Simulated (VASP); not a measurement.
# NaSi11HN16 (a cell with a defect) in VASP: further runs

Aim: see how the results for NaSi11HN16 (a cell with a defect) move with the level of theory and the settings. Levels: PBE, r2SCAN. Tasks: single point.

Program: VASP 6.6.1. These are calculated values, not measurements. Logs are shortened: lines on timing, memory, paths and dates and some standing lists are left out, and cuts for length are marked.

### 1 The cell of the first run

The cell holds a defect, 29 atoms: a = 7.663 Å, b = 7.663 Å, c = 5.852 Å, α = 90.00°, β = 90.00°, γ = 120.00°.

### 2 Single point, PBE

INCAR

```
PREC = Accurate
ENCUT = 520
EDIFF = 1E-6
ISMEAR = 0
SIGMA = 0.01
LREAL = F
LASPH = T
NELM = 120
ALGO = Normal
ISIF = 2
LWAVE = F
LCHARG = F
GGA = PE
NELECT = 134.0
NBANDS = 86
GGA_COMPAT = F
```

KPOINTS

```
Automatic mesh
0
Gamma
  1 1 1
  0.25 0.25 0.25
```

POSCAR

```
NaSi11HN16
1.0
    7.6633883346      0.0000000000      0.0000000000
   -3.8316941673      6.6366889768      0.0000000000
    0.0000000000      0.0000000000      5.8522779955
Si N Na H
11 16 1 1
Direct
    0.2309303398      0.8255096946      0.3707198659
    0.3947576851      0.2343065016      0.1114406621
    0.8200759355      0.5883605823      0.1244008036
    0.1819372393      0.4115008790      0.3530717039
    0.5903973372      0.7626468693      0.3681303883
    0.7690835524      0.1749063116      0.1188093819
    0.2315666887      0.8245140092      0.8722900735
    0.8458620377      0.6103660512      0.6244948691
    0.1857683236      0.4058515821      0.8669070388
    0.5920948924      0.7634331010      0.8693968682
    0.7928359606      0.1743084982      0.6187613536
    0.3359454015      0.6722999978      0.3595667224
    0.6604546747      0.3271860939      0.1232571372
    0.9672070792      0.6641287019      0.3643271244
    0.3014259592      0.9709857016      0.1215241055
    0.6787414329      0.7083152578      0.1195845240
    0.3414186903      0.3340135797      0.3267293338
    0.0239905516      0.3416416226      0.1089339915
    0.7076567488      0.0296613379      0.3691346018
    0.3364663010      0.6680227894      0.8731574821
    0.7214655465      0.3518789238      0.6509475007
    0.9691273303      0.6762750564      0.8856538002
    0.2706289326      0.9303329141      0.6218081156
    0.6791313718      0.7049127901      0.6188139331
    0.3387847387      0.3163906716      0.8796158071
    0.0485803179      0.3273213861      0.6092804071
    0.7065948746      0.0283925659      0.8680227639
    0.4174382117      0.2294370400      0.5908784450
    0.6576329249      0.3266084903      0.8116654870
```

Potentials or basis: VASP PAW PBE potentials, release 64 (Si, N, Na_pv, H).

Started as:

```sh
cat potpaw_PBE.64/Si/POTCAR potpaw_PBE.64/N/POTCAR potpaw_PBE.64/Na_pv/POTCAR potpaw_PBE.64/H/POTCAR > POTCAR
mpirun -np 1 vasp_std > vasp.out
```

OUTCAR:

```text
PREC = Accurate
   ENCUT = 520
   EDIFF = 1E-6
   ISMEAR = 0
   LREAL = F
   LASPH = T
   NELM = 120
   ISIF = 2
   GGA = PE
   NELECT = 134.0

 ion  position               nearest neighbor table
   1  0.231  0.826  0.371-  23 1.63  12 1.72  15 1.75  14 1.77   7 2.92   7 2.94   8 2.96   4 3.00
                             5 3.02   3 3.09   2 3.12
   2  0.395  0.234  0.111-  17 1.63  25 1.64  15 1.77  13 1.79  28 2.81   9 2.91   4 2.95   3 3.02
                             7 3.08   6 3.12   1 3.12
   3  0.820  0.588  0.124-  14 1.71  22 1.72  16 1.74  13 1.75   8 2.93   8 2.93   6 2.99   2 3.02
                             5 3.04  10 3.07   1 3.09   7 3.11
   4  0.182  0.412  0.353-  17 1.61  12 1.74  26 1.75  18 1.77   9 2.85   5 2.94   2 2.95   1 3.00
                             9 3.01  11 3.03   6 3.07
   5  0.590  0.763  0.368-  12 1.71  16 1.74  24 1.76  19 1.78  10 2.92  10 2.93   4 2.94   1 3.02
                             3 3.04  11 3.10   6 3.11   8 3.12
   6  0.769  0.175  0.119-  18 1.72  13 1.74  19 1.76  27 1.76  11 2.93  11 2.93   3 2.99   4 3.07
                            10 3.10   5 3.11   2 3.12   9 3.14
   7  0.232  0.825  0.872-  23 1.63  20 1.75  22 1.75  15 1.75   1 2.92   1 2.94   8 2.95  10 3.02
                             9 3.05   2 3.08   3 3.11
   8  0.846  0.610  0.624-  21 1.72  14 1.72  22 1.73  24 1.76   3 2.93   3 2.93   7 2.95   1 2.96
                            10 3.08   5 3.12
   9  0.186  0.406  0.867-  25 1.63  20 1.75  26 1.76  18 1.78   4 2.85   2 2.91  10 2.94  11 3.00
                             4 3.01   7 3.05   6 3.14
  10  0.592  0.763  0.869-  20 1.71  16 1.74  24 1.76  27 1.76   5 2.92   5 2.93   9 2.94   7 3.02
                             3 3.07   8 3.08  11 3.10   6 3.10
  11  0.793  0.174  0.619-  26 1.71  21 1.71  19 1.75  27 1.75   6 2.93   6 2.93   9 3.00   4 3.03
                            10 3.10   5 3.10
  12  0.336  0.672  0.360-   5 1.71   1 1.72   4 1.74
  13  0.660  0.327  0.123-   6 1.74   3 1.75   2 1.79
  14  0.967  0.664  0.364-   3 1.71   8 1.72   1 1.77
  15  0.301  0.971  0.122-   1 1.75   7 1.75   2 1.77
  16  0.679  0.708  0.120-   3 1.74   5 1.74  10 1.74
  17  0.341  0.334  0.327-   4 1.61   2 1.63  28 1.96
  18  0.024  0.342  0.109-   6 1.72   4 1.77   9 1.78
  19  0.708  0.030  0.369-  11 1.75   6 1.76   5 1.78
  20  0.336  0.668  0.873-  10 1.71   7 1.75   9 1.75
  21  0.721  0.352  0.651-  29 1.03  11 1.71   8 1.72  28 2.06
  22  0.969  0.676  0.886-   3 1.72   8 1.73   7 1.75
  23  0.271  0.930  0.622-   1 1.63   7 1.63  28 1.99
  24  0.679  0.705  0.619-   8 1.76  10 1.76   5 1.76
  25  0.339  0.316  0.880-   9 1.63   2 1.64  28 2.02
  26  0.049  0.327  0.609-  11 1.71   4 1.75   9 1.76
  27  0.707  0.028  0.868-  11 1.75   6 1.76  10 1.76
  28  0.417  0.229  0.591-  17 1.96  23 1.99  25 2.02  21 2.06   2 2.81
  29  0.658  0.327  0.812-  21 1.03

  LATTYP: Found a hexagonal cell.
 ALAT       =     7.6633883346
 C/A-ratio  =     0.7636671587

  Lattice vectors:

 A1 = (   7.6633883346,   0.0000000000,   0.0000000000)
 A2 = (  -3.8316941673,   6.6366889768,   0.0000000000)
[... 177 lines left out ...]
   EFERMI =   0.00;   METHOD = LEGACY
   ISMEAR =     0;   SIGMA  =   0.01  broadening in eV -4-tet -1-fermi 0-gaus
   EFERMI_NEDOS =   21; number of points for ismear=-14 and -15
   IALGO  =     38    algorithm
   IMIX   =      4    mixing-type and parameters
     AMIX     =   0.40;   BMIX     =  1.00
     AMIX_MAG =   1.60;   BMIX_MAG =  1.00
  volume/ion in A,a.u.               =      10.26        69.26
  Fermi-wavevector in a.u.,A,eV,Ry     =   1.254712  2.371062 21.419678  1.574302
  Thomas-Fermi vector in A             =   2.388504
   LORBIT       =      0    0 simple, 1 ext, 2 COOP (PROOUT), +10 PAW based schemes
   GGA     = PE    functional components
   LHFCALC =     F    Hartree Fock is set to
   AEXX    =    0.0000 exact exchange contribution
   IVDW    =     0    specifies the selected vdW correction
   LEPSILON=     F    determine dielectric tensor
   LRPA    =     F    only Hartree local field effects (RPA)
 non-spin polarized calculation
 Gauss-broadening in eV      SIGMA  =   0.01
  energy-cutoff  :      520.00
  volume of cell :      297.64
 maximum number of plane-waves:      8005
 NGX is ok and might be reduce to    60
   NGX = 29   NGY = 29   NGZ = 21

 number of electron     134.0000009 magnetization

 Free energy of the ion-electron system (eV)
  ---------------------------------------------------
  ext. energy  EPLUGINS =         0.00000000
  ---------------------------------------------------
  free energy    TOTEN  =      -207.68816302 eV

  energy without entropy =     -207.68816302  energy(sigma->0) =     -207.68816302

 E-fermi :   6.9699     XC(G=0): -10.7651

 val. band max:        6.8498218946   @ k =   0.5000   0.2500   0.2500
 cond. band min:      10.8290456232   @ k =  -0.2500  -0.2500   0.2500
 fundamental gap:      3.9792237286
 Fermi energy:         6.9698607377

 k-point     1 :       0.2500    0.2500    0.2500
  band No.  band energies     occupation
      1     -14.2742      2.00000
      2     -14.1610      2.00000
      3     -14.1543      2.00000
      4     -11.6874      2.00000
      5     -11.1845      2.00000
      6     -10.5895      2.00000
[... 481 lines left out ...]
     78      12.6529      0.00000
     79      12.8370      0.00000
 [bands above 79 left out]

------------------------ aborting loop because EDIFF is reached ----------------------------------------

  FORCE on cell =-STRESS in cart. coord.  units (eV):
  Direction    XX          YY          ZZ          XY          YZ          ZX
  --------------------------------------------------------------------------------------
  -------------------------------------------------------------------------------------
  Total       44.9331592     38.5150165     42.6165864     -1.4837670      0.9832939      0.1863603
  in kB      241.8690454    207.3210618    229.3992509     -7.9869147      5.2929365      1.0031522
  external PRESSURE =     226.1964527 kB  Pullay stress =       0.0000000 kB

 VOLUME and BASIS-vectors are now :
 -----------------------------------------------------------------------------
  energy-cutoff  :      520.00
  volume of cell :      297.64
      direct lattice vectors                 reciprocal lattice vectors
     7.663388335  0.000000000  0.000000000     0.130490581  0.075338772  0.000000000
    -3.831694167  6.636688977  0.000000000     0.000000000  0.150677545  0.000000000
     0.000000000  0.000000000  5.852277995     0.000000000  0.000000000  0.170873633

 POSITION                                       TOTAL-FORCE (eV/Angst)
 -----------------------------------------------------------------------------------
     -1.39339      5.47865      2.16956        -0.057657     -0.083787      0.012708
      2.12739      1.55502      0.65218        -0.062765      0.120818     -0.034299
      4.03014      3.90477      0.72803        -0.024472     -0.040470     -0.021808
     -0.18249      2.73100      2.06627         0.002525      0.016300      0.027630
      1.60221      5.06145      2.15440         0.034884     -0.087144      0.007887
      5.22360      1.16080      0.69531         0.079871      0.091919     -0.048938
[... 21 lines left out ...]
      2.31986      1.52270      3.45798         0.020823      0.027429     -0.004268
      3.78823      2.16760      4.75009        -0.007041     -0.003698     -0.000882
 -----------------------------------------------------------------------------------
    total drift:                               -0.000507     -0.000143      0.000366

  FREE ENERGIE OF THE ION-ELECTRON SYSTEM (eV)
  ---------------------------------------------------
  free  energy   TOTEN  =      -207.6881630182 eV

  energy  without entropy=     -207.6881630182  energy(sigma->0) =     -207.68816302
```

stdout:

```text
POSCAR found type information on POSCAR SiN NaH
 POSCAR found :  4 types and      29 ions
 scaLAPACK will be used
 -----------------------------------------------------------------------------
|                                                                             |
|                                                                             |
|     You have a (more or less) 'large supercell' and for larger cells it     |
|     might be more efficient to use real-space projection operators.         |
|     Therefore, try LREAL= Auto in the INCAR file.                           |
|     Mind: For very accurate calculation, you might also keep the            |
|     reciprocal projection scheme (i.e. LREAL=.FALSE.).                      |
|                                                                             |
 -----------------------------------------------------------------------------

 LDA part: xc-table for (Slater+PW92), standard interpolation
 POSCAR, INCAR and KPOINTS ok, starting setup
 FFT: planning ... GRIDC
 FFT: planning ... GRID_SOFT
 FFT: planning ... GRID
 WAVECAR not read
 entering main loop
 the old and the new charge density differ
 old charge density:   132.00000 new  134.00000
    0.429E+01
```

It took 4.4 min on 1 thread of Intel Xeon 8259CL, shared host; peak memory 0.5 GiB.

What came out:

| Item | Value |
| --- | --- |
| Free energy | -207.6882 eV |
| Largest force | 0.197 eV/Å |

Forces in eV/Å, atoms in the order of the input:
```
Si  -0.058 -0.084  0.013
Si  -0.063  0.121 -0.034
Si  -0.024 -0.040 -0.022
Si   0.003  0.016  0.028
Si   0.035 -0.087  0.008
Si   0.080  0.092 -0.049
Si  -0.082 -0.059  0.053
Si   0.034 -0.045 -0.014
Si   0.007  0.007 -0.051
Si   0.057 -0.081  0.010
Si   0.050  0.071  0.000
N   -0.015 -0.002  0.041
N    0.091  0.033 -0.043
N    0.075  0.099  0.088
N    0.016 -0.106 -0.001
N   -0.010  0.003  0.025
N   -0.018  0.034 -0.173
N   -0.127 -0.110  0.104
N   -0.039  0.089  0.004
N   -0.066 -0.008  0.074
N    0.011  0.013 -0.086
N    0.077  0.059 -0.125
N    0.033 -0.033 -0.020
N   -0.048  0.011  0.037
N    0.014 -0.042  0.099
N   -0.046 -0.071  0.040
N    0.001  0.098  0.001
Na   0.021  0.027 -0.004
H   -0.007 -0.004 -0.001
```

Caveat: the cell carries a net charge on a neutralising background, which shifts energy and pressure; the cell is charged against a uniform background, so pressure and absolute levels hang on convention.

[end of part 1 of 3]
